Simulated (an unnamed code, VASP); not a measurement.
# Cross-check of Ba4Ta2O9 (P2_1/c) between VASP and the unnamed code, part 2 of 2

One calculation is typed for both programs; each brings its own data sets. How far apart do they land? The structure shown is the start of the unnamed-code relaxation below; VASP solves that cell, so the two are compared at the walk's first step.

VASP 6.6.1 and the unnamed code.

So far: The starting structure; the unnamed code: relaxation, PBEsol.

## 3. VASP: single point, PBEsol, start cell

Level of this step: PBEsol; plane waves and PAW (Ba_sv, Ta_pv, O) (VASP).

The same cell, functional, mesh and smearing now go to VASP, with its own data sets.

Lines of VASP's logs that name or quote its potential files are left out.

INCAR

```
SYSTEM = Ba4Ta2O9
PREC = Accurate
ENCUT = 520
EDIFF = 1E-06
NELM = 120
ISMEAR = -1
SIGMA = 0.01
LREAL = Auto
ALGO = Normal
GGA = PS
NBANDS = 280
LASPH = .TRUE.
LORBIT = 11
LWAVE = .FALSE.
LCHARG = .FALSE.
ISIF = 2
GGA_COMPAT = .FALSE.
EFERMI = MIDGAP
KPAR = 8
```

POSCAR

```
Ba4Ta2O9
1.0
    6.1841870000      0.0000000000      0.0000000000
    0.0000000000     16.6396180000      0.0000000000
   -6.1848260000      0.0000000000     10.7015170000
Ba Ta O
16 8 36
Direct
    0.9981769778      0.7477249778      0.5007209725
    0.0018229755      0.2477249778      0.9992789807
    0.0018230222      0.2522750222      0.4992790275
    0.9981770245      0.7522750222      0.0007210193
    0.6758379882      0.6338959825      0.1716180052
    0.3241620586      0.1338959825      0.3283820415
    0.3241620118      0.3661040175      0.8283819948
    0.6758380349      0.8661040175      0.6716180519
    0.6468399996      0.6347979863      0.6592380314
    0.3531600471      0.1347979863      0.8407620153
    0.3531600004      0.3652020137      0.3407619686
    0.6468399529      0.8652020137      0.1592379847
    0.0000000467      0.5000000000      0.5000000467
    0.0000000000      0.0000000000      0.0000000000
    0.0000000000      0.5000000000      0.0000000000
    0.0000000467      0.0000000000      0.5000000467
    0.6788669778      0.3466130052      0.1643839841
    0.3211329755      0.8466130052      0.3356159692
    0.3211330222      0.6533869948      0.8356160159
    0.6788670245      0.1533869948      0.6643840308
    0.6661300647      0.3353709803      0.6697699962
    0.3338699821      0.8353709803      0.8302300506
    0.3338699353      0.6646290197      0.3302300038
    0.6661301114      0.1646290197      0.1697700429
    0.4144291135      0.7560049756      0.4755060427
    0.5855710949      0.2560049756      0.0244940040
    0.5855711416      0.2439950244      0.5244940507
    0.4144290668      0.7439950244      0.9755059960
    0.4723030343      0.2425619987      0.7073489674
    0.5276969190      0.7425619987      0.7926509858
    0.5276971274      0.7574380013      0.2926510326
    0.4723030810      0.2574380013      0.2073490142
    0.0414460455      0.7490120266      0.7333820056
    0.9585540012      0.2490120266      0.7666180412
    0.9585541162      0.2509879734      0.2666179944
    0.0414459988      0.7509879734      0.2333819588
    0.2468079253      0.6039579755      0.6808530043
    0.7531921214      0.1039579755      0.8191470424
    0.7531920747      0.3960420245      0.3191469957
    0.2468080403      0.8960420245      0.1808529576
    0.2488439360      0.6137949801      0.1754389588
    0.7511560173      0.1137949801      0.3245609945
    0.7511560640      0.3862050199      0.8245610412
    0.2488439827      0.8862050199      0.6754390055
    0.9290890045      0.1069930211      0.6369450238
    0.0709110422      0.6069930211      0.8630550229
    0.0709109955      0.8930069789      0.3630549762
    0.9290889578      0.3930069789      0.1369449771
    0.8744490893      0.1095529957      0.1199059909
    0.1255510257      0.6095529957      0.3800939624
    0.1255509107      0.8904470043      0.8800940091
    0.8744491360      0.3904470043      0.6199060376
    0.6478380443      0.6142600149      0.4412120263
    0.3521620024      0.1142600149      0.0587880204
    0.3521619557      0.3857399851      0.5587879737
    0.6478379976      0.8857399851      0.9412119796
    0.6089130418      0.5946739883      0.9504459975
    0.3910870050      0.0946739883      0.5495540492
    0.3910869582      0.4053260117      0.0495540025
    0.6089130885      0.9053260117      0.4504460442
```

KPOINTS

```
Automatic mesh
0
Gamma
5 2 3
0 0 0
```

PAW data sets: Ba_sv, Ta_pv and O (PBE family, release 64).

Run with:

```sh
> mpirun -np 8 vasp_std
```

Numbers of over 12 decimals in the logs are rounded to 6 here.

Log:

```text
[banner, memory and clock lines left out]
running    8 mpi-ranks, on    1 nodes
[...]
|                                                                             |
|           W    W    AA    RRRRR   N    N  II  N    N   GGGG   !!!           |
|           W    W   A  A   R    R  NN   N  II  NN   N  G    G  !!!           |
|           W    W  A    A  R    R  N N  N  II  N N  N  G       !!!           |
|           W WW W  AAAAAA  RRRRR   N  N N  II  N  N N  G  GGG   !            |
|           WW  WW  A    A  R   R   N   NN  II  N   NN  G    G                |
|           W    W  A    A  R    R  N    N  II  N    N   GGGG   !!!           |
|                                                                             |
|     For optimal performance we recommend to set                             |
|       NCORE = 2 up to number-of-cores-per-socket                            |
|     NCORE specifies how many cores store one orbital (NPAR=cpu/NCORE).      |
|     This setting can greatly improve the performance of VASP for DFT.       |
[...]
|                                                                             |
|     You enforced a specific xc type in the INCAR file but a different       |
|     [... a line on the potential file left out ...]
|     I HOPE YOU KNOW WHAT YOU ARE DOING!                                     |
|                                                                             |

 LDA part: xc-table for (Slater+PW92), standard interpolation
 POSCAR, INCAR and KPOINTS ok, starting setup
[...]
entering main loop
       N       E                     dE             d eps       ncg     rms          rms(c)
DAV:   1     0.389691692143E+04    0.38969E+04   -0.24093E+05  9096   0.157E+03
DAV:   2    -0.189542481917E+03   -0.40865E+04   -0.39524E+04 10960   0.380E+02
DAV:   3    -0.573749555781E+03   -0.38421E+03   -0.38195E+03 10672   0.118E+02
DAV:   4    -0.587381871017E+03   -0.13632E+02   -0.13610E+02 13136   0.207E+01
[...]
DAV:  16    -0.500674310447E+03   -0.92055E-05   -0.65436E-05 10936   0.157E-02    0.742E-03
DAV:  17    -0.500674314480E+03   -0.40327E-05   -0.87171E-06  9112   0.614E-03    0.372E-03
DAV:  18    -0.500674315422E+03   -0.94259E-06   -0.12406E-06  6752   0.261E-03
   1 F= -.50067432E+03 E0= -.50067432E+03  d E =0.000000E+00
```

From OUTCAR (step 3):

```text
  Total      -27.3747717    -24.9954201    -27.5616743      0.0000000      0.0000000      0.2697732
  in kB      -39.8281172    -36.3663497    -40.1000457      0.0000000      0.0000000      0.3924985
  external PRESSURE =     -38.7648375 kB  Pullay stress =       0.0000000 kB

 POSITION                                       TOTAL-FORCE (eV/Angst)
 -----------------------------------------------------------------------------------
      3.07604     12.44186      5.35847         0.003839      0.053112     -0.043475
     -6.16909      4.12205     10.69380        -0.003839      0.053112      0.043475
     -3.07668      4.19776      5.34304        -0.003839     -0.053112      0.043475
      6.16845     12.51757      0.00772         0.003839     -0.053112     -0.043475
      3.11808     10.54779      1.83657        -0.047480      0.095125     -0.020232
     -0.02631      2.22798      3.51419         0.047480      0.095125      0.020232
     -3.11872      6.09183      8.86494         0.047480     -0.095125      0.020232
      0.02567     14.41164      7.18733        -0.047480     -0.095125     -0.020232
     -0.07709     10.56280      7.05485         0.037149      0.180822      0.027514
     -3.01596      2.24299      8.99743        -0.037149      0.180822     -0.027514
      0.07645      6.07682      3.64667        -0.037149     -0.180822     -0.027514
      3.01532     14.39663      1.70409         0.037149     -0.180822      0.027514
     -3.09241      8.31981      5.35076        -0.000000      0.000000      0.000000
      0.00000      0.00000      0.00000        -0.000000      0.000000      0.000000
[...]
-----------------------------------------------------------------------------------
    total drift:                               -0.007401      0.008497     -0.016793

  FREE ENERGIE OF THE ION-ELECTRON SYSTEM (eV)
  ---------------------------------------------------
  free  energy   TOTEN  =      -500.6743154223 eV

  energy  without entropy=     -500.6743154223  energy(sigma->0) =     -500.67431542

[... 1 further part left out ...]
```

The gap is read on the k-mesh alone, so it is an upper bound where the band edges lie off the mesh. Harder data sets than Ba_sv exist (the GW ones), and pressures, volumes and forces can shift noticeably with them. The PAW data sets were made with PBE, which is usual practice but a small mismatch for other functionals.

## 4. Side by side

Known differences besides the potentials themselves: the data sets hold 480 valence electrons in the unnamed code (on its default PAW (the set named soft_2) files) and 464 in VASP; the cutoff is 420 eV in the unnamed code and 520 eV in VASP (PREC = Accurate, projectors in real space); the unnamed code makes its cores anew for this functional, VASP keeps those of its PBE data sets. Total energies have different zeros and are not compared.

Forces on 10 of the 60 atoms, those with the largest forces and the largest differences (eV/Å; atoms numbered as in POSCAR):

| atom | unnamed code x, y, z | VASP x, y, z |
| --- | --- | --- |
| Ta18 | 0.068, -0.092, -0.019 | 0.067, -0.212, -0.031 |
| Ta19 | 0.068, 0.092, -0.019 | 0.067, 0.212, -0.031 |
| Ta20 | -0.068, 0.092, 0.019 | -0.067, 0.212, 0.031 |
| O41 | -0.028, 0.144, 0.228 | -0.064, 0.099, 0.171 |
| O42 | 0.028, 0.144, -0.228 | 0.064, 0.099, -0.171 |
| O43 | 0.028, -0.144, -0.228 | 0.064, -0.099, -0.171 |
| O57 | -0.100, 0.259, -0.082 | -0.038, 0.190, -0.091 |
| O58 | 0.100, 0.259, 0.082 | 0.038, 0.190, 0.091 |
| O59 | 0.100, -0.259, 0.082 | 0.038, -0.190, 0.091 |
| O60 | -0.100, -0.259, -0.082 | -0.038, -0.190, -0.091 |

The forces differ by 41 meV/Å r.m.s., which is 39.9 % of the r.m.s. force of 0.104 eV/Å (both taken over all components).

## 5. Summary of results

| Quantity | Value |
| --- | --- |
| r.m.s. force difference (single point, PBEsol, start cell) | 41 meV/Å |

The r.m.s. force difference is 41 meV/Å (single point, PBEsol, start cell), beyond the 12 meV/Å picked in this series as the mark of a large difference. The data sets hold unlike numbers of valence electrons (480 in the unnamed code and 464 in VASP), so part of the differences may come from the potentials. What causes the difference of the single point, PBEsol, start cell pair stays open here. Such differences can come from data sets, numerical settings and the points named under the comparisons, not from the functional's error against experiment.

[Lines on the potential files, build, host, timing and source positions are cut from VASP's logs without a mark.]

[Logs are printed without paths, hosts, clocks, repeated set-up lines and the standing remarks that a program may print on its own settings, such as how far it seeks lower states.]

[Hosts, paths, dates, database ids (printed as entryN), source tags and the programs' standing remarks are cut or masked in the printed files.]

[VASP runs that did not converge can be left out without a line of their own.]
